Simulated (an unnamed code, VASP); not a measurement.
# YN (Fm-3m) in two plane-wave programs, part 2 of 2

Wanted: the spread between two codes on one cell, functional and k mesh. The cell is taken from a series of runs on this material, whose earlier steps may have relaxed, scaled, displaced or heated it; both programs get it as it stands.

VASP 6.6.1 and the unnamed code.

So far. Step 2 (unnamed code: single point, HSE06): The run ends at a pressure of 2.77 GPa.

## Step 3: VASP: single point, HSE06

Level of this step: HSE06; plane waves and PAW (Y_sv, N) (VASP).

The same cell, functional, mesh and smearing now go to VASP, with its own data sets.

Lines of VASP's logs that name or quote its potential files are left out.

The run reads the wave functions of an earlier VASP run, which isn't shown here.

INCAR

```
SYSTEM = YN
PREC = Accurate
ENCUT = 520
EDIFF = 1E-06
NELM = 100
ISMEAR = -1
SIGMA = 0.05
LREAL = .FALSE.
ALGO = Normal
LHFCALC = .TRUE.
AEXX = 0.25
GGA = PE
HFSCREEN = 0.208
LASPH = .TRUE.
NBANDS = 14
PRECFOCK = Fast
LORBIT = 11
LWAVE = .FALSE.
LCHARG = .FALSE.
KPAR = 8
ISIF = 2
```

POSCAR

```
YN
1.0
    0.0000000000      2.4283122461      2.4283122461
    2.4283122461      0.0000000000      2.4283122461
    2.4283122461      2.4283122461      0.0000000000
Y N
1 1
Direct
    0.0000000000      0.0000000000      0.0000000000
    0.5000000000      0.5000000000      0.5000000000
```

KPOINTS

```
Automatic mesh
0
Gamma
8 8 8
0 0 0
```

The projector-augmented-wave data sets are Y_sv and N (PBE family, release 64).

On the command line:

```console
mpirun -np 8 vasp_std
```

Numbers of over 12 decimals in the logs are rounded to 6 here.

What it wrote:

```text
[banner, memory and clock lines left out]
running    8 mpi-ranks, on    1 nodes
 distrk:  each k-point on    1 cores,    8 groups
 distr:  one band on    1 cores,    1 groups

 POSCAR found type information on POSCAR Y N
 POSCAR found :  2 types and       2 ions
|                                                                             |
|           W    W    AA    RRRRR   N    N  II  N    N   GGGG   !!!           |
|           W    W   A  A   R    R  NN   N  II  NN   N  G    G  !!!           |
|           W    W  A    A  R    R  N N  N  II  N N  N  G       !!!           |
|           W WW W  AAAAAA  RRRRR   N  N N  II  N  N N  G  GGG   !            |
|           WW  WW  A    A  R   R   N   NN  II  N   NN  G    G                |
|           W    W  A    A  R    R  N    N  II  N    N   GGGG   !!!           |
|                                                                             |
|     For optimal performance we recommend to set                             |
|       NCORE = 2 up to number-of-cores-per-socket                            |
|     NCORE specifies how many cores store one orbital (NPAR=cpu/NCORE).      |
|     This setting can greatly improve the performance of VASP for DFT.       |
|     The default, NCORE=1 might be grossly inefficient on modern             |
|     multi-core architectures or massively parallel machines. Do your        |
|     Unfortunately you need to use the default for GW and RPA                |
|     calculations (for HF NCORE is supported but not extensively tested      |
|     yet).                                                                   |
|                                                                             |

 LDA part: xc-table for (Slater+PW92), standard interpolation
 found WAVECAR, reading the header
 POSCAR, INCAR and KPOINTS ok, starting setup
 FFT: planning ... GRIDC
 FFT: planning ... GRID_SOFT
 FFT: planning ... GRID
 reading WAVECAR
 the WAVECAR file was read successfully
 initial charge from wavefunction
 entering main loop
       N       E                     dE             d eps       ncg     rms          rms(c)
DAV:   1    -0.212874265052E+02   -0.21287E+02   -0.32758E-01   830   0.475E+00    0.145E+00
DAV:   2    -0.212842138228E+02    0.32127E-02   -0.22296E-02  1010   0.139E+00    0.127E+00
DAV:   3    -0.212834618207E+02    0.75200E-03   -0.36702E-03  1108   0.550E-01    0.107E+00
DAV:   4    -0.212828155988E+02    0.64622E-03   -0.80335E-04  1004   0.229E-01    0.645E-01
DAV:   5    -0.212826762131E+02    0.13939E-03   -0.31939E-04   998   0.129E-01    0.343E-01
DAV:   6    -0.212826311697E+02    0.45043E-04   -0.33727E-05  1188   0.519E-02    0.209E-01
DAV:   7    -0.212826183447E+02    0.12825E-04   -0.10035E-05  1278   0.281E-02    0.136E-01
DAV:   8    -0.212826151583E+02    0.31864E-05   -0.29591E-06  1004   0.160E-02    0.819E-02
DAV:   9    -0.212826149731E+02    0.18514E-06   -0.12355E-06   568   0.103E-02
   1 F= -.21282615E+02 E0= -.21282615E+02  d E =-.366274E-06
```

Parts of OUTCAR (step 3):

```text
ion  position               nearest neighbor table
   1  0.000  0.000  0.000-   2 2.43   2 2.43   2 2.43   2 2.43   2 2.43   2 2.43
   2  0.500  0.500  0.500-   1 2.43   1 2.43   1 2.43   1 2.43   1 2.43   1 2.43

  LATTYP: Found a face centered cubic cell.
 ALAT       =     4.8566244922

 Subroutine GETGRP returns: Found 48 space group operations
 (whereof 48 operations were pure point group operations)

The static configuration has the point symmetry O_h .

 Found     29 irreducible k-points:

   k-points           NKPTS =     29   k-points in BZ     NKDIM =    512   number of bands    NBANDS=     14

   dimension x,y,z NGX =    28 NGY =   28 NGZ =   28
   dimension x,y,z NGXF=    56 NGYF=   56 NGZF=   56

   ENCUT  =  520.0 eV  38.22 Ry    6.18 a.u.   6.39  6.39  6.39*2*pi/ulx,y,z

   NELECT =      16.0000    total number of electrons

 k-points in reciprocal lattice and weights: Automatic mesh
   0.00000000  0.00000000  0.00000000       0.002
   0.12500000  0.00000000  0.00000000       0.016
   0.25000000  0.00000000  0.00000000       0.016
   0.37500000  0.00000000  0.00000000       0.016
   0.50000000  0.00000000  0.00000000       0.008
   0.12500000  0.12500000  0.00000000       0.012
   0.25000000  0.12500000  0.00000000       0.047
   0.37500000  0.12500000  0.00000000       0.047
   0.50000000  0.12500000  0.00000000       0.047
[...]
-0.37500000  0.50000000  0.12500000       0.023
  -0.25000000  0.50000000  0.25000000       0.012

  exchange ACFDT corr.  =         0.00000000  see jH, gK, PRB 81, 115126

 average (electrostatic) potential at core
       1 -30.0729       2 -57.3213

 E-fermi :   4.1826

 k-point     1 :       0.0000    0.0000    0.0000
  band No.  band energies     occupation
    ...
      4     -18.0815      2.00000
      5     -10.8049      2.00000
      6       3.6559      1.99995
      7       3.6559      1.99995
      8       3.6559      1.99995
      9       8.0049      0.00000
     10       8.0049      0.00000
     11       8.0049      0.00000
     12       9.1284      0.00000
     13      10.0581      0.00000
    ...

 k-point     2 :       0.1250    0.0000    0.0000
  band No.  band energies     occupation
    ...
      4     -18.0942      2.00000
      5     -10.4834      2.00000
      6       2.6886      2.00000
      7       3.1160      2.00000
      8       3.1160      2.00000
      9       8.0993      0.00000
     10       8.4157      0.00000
     11       8.4157      0.00000
     12      10.0379      0.00000
     13      10.8964      0.00000
    ...

 k-point     3 :       0.2500    0.0000    0.0000
  band No.  band energies     occupation
    ...
      4     -18.1246      2.00000
      5      -9.7424      2.00000
      6       0.9825      2.00000
      7       2.1423      2.00000
      8       2.1423      2.00000
      9       8.5241      0.00000
     10       9.4836      0.00000
     11       9.4836      0.00000
     12      11.7155      0.00000
     13      12.7658      0.00000
    ...

  Total        0.4223921      0.4223921      0.4223921     -0.0000000     -0.0000000     -0.0000000
  in kB       23.6310392     23.6310392     23.6310392     -0.0000000     -0.0000000     -0.0000000
  external PRESSURE =      23.6310392 kB  Pullay stress =       0.0000000 kB

  energy-cutoff  :      520.00
  volume of cell :       28.64
      direct lattice vectors                 reciprocal lattice vectors
     0.000000000  2.428312246  2.428312246    -0.205904328  0.205904328  0.205904328
     2.428312246  0.000000000  2.428312246     0.205904328 -0.205904328  0.205904328
     2.428312246  2.428312246  0.000000000     0.205904328  0.205904328 -0.205904328

 POSITION                                       TOTAL-FORCE (eV/Angst)
 -----------------------------------------------------------------------------------
      0.00000      0.00000      0.00000        -0.000000      0.000000      0.000000
      2.42831      2.42831      2.42831         0.000000     -0.000000     -0.000000
 -----------------------------------------------------------------------------------
    total drift:                               -0.000000     -0.000000     -0.000000

  FREE ENERGIE OF THE ION-ELECTRON SYSTEM (eV)
  ---------------------------------------------------
  free  energy   TOTEN  =       -21.2826149731 eV

  energy  without entropy=      -21.2826146069  energy(sigma->0) =      -21.28261479

 total charge
# of ion       s       p       d       f       tot
--------------------------------------------------
    1        2.191   6.571   1.022   0.107   9.891
    2        1.242   2.445   0.000   0.000   3.687
--------------------------------------------------
tot          3.433   9.016   1.022   0.107  13.578

[... 3 further parts left out ...]
```

The run ends at a pressure of 2.36 GPa.

## Step 4: Side by side

Known differences besides the potentials themselves: exact exchange at q = 0 is treated differently, which shows on coarse meshes; VASP keeps PBE cores, the unnamed code makes them for the functional; the cutoff is 420 eV in the unnamed code and 520 eV in VASP; VASP takes a coarser grid for exact exchange (PRECFOCK = Fast). Total energies have different zeros and are not compared.

Compared:

```
              quantity  unnamed  VASP  difference
        pressure (GPa)    2.77   2.36       +0.41
gap on the k mesh (eV)   1.051  1.053      -0.002
```

A gap on the mesh is an upper bound, since the band edges may lie between its points.

## Step 5: What came out

| Item | Value |
| --- | --- |
| difference in gap on the k mesh (single point, HSE06) | -0.0023 eV |

What this shows: The difference in gap on the k mesh is -0.0023 eV (single point, HSE06), within the 0.08 eV picked in this series as the mark of a large difference. How closely two codes agree says nothing of how well the functional describes the real material.

[Lines on the potential files, build, host, timing and source positions are cut from VASP's logs without a mark.]

[Logs are printed without paths, hosts, clocks, repeated set-up lines and the standing remarks that a program may print on its own settings, such as how far it seeks lower states.]

[Hosts, paths, dates, database ids (printed as entryN), source tags and the programs' standing remarks are cut or masked in the printed files.]

[VASP runs that did not converge can be left out without a line of their own.]
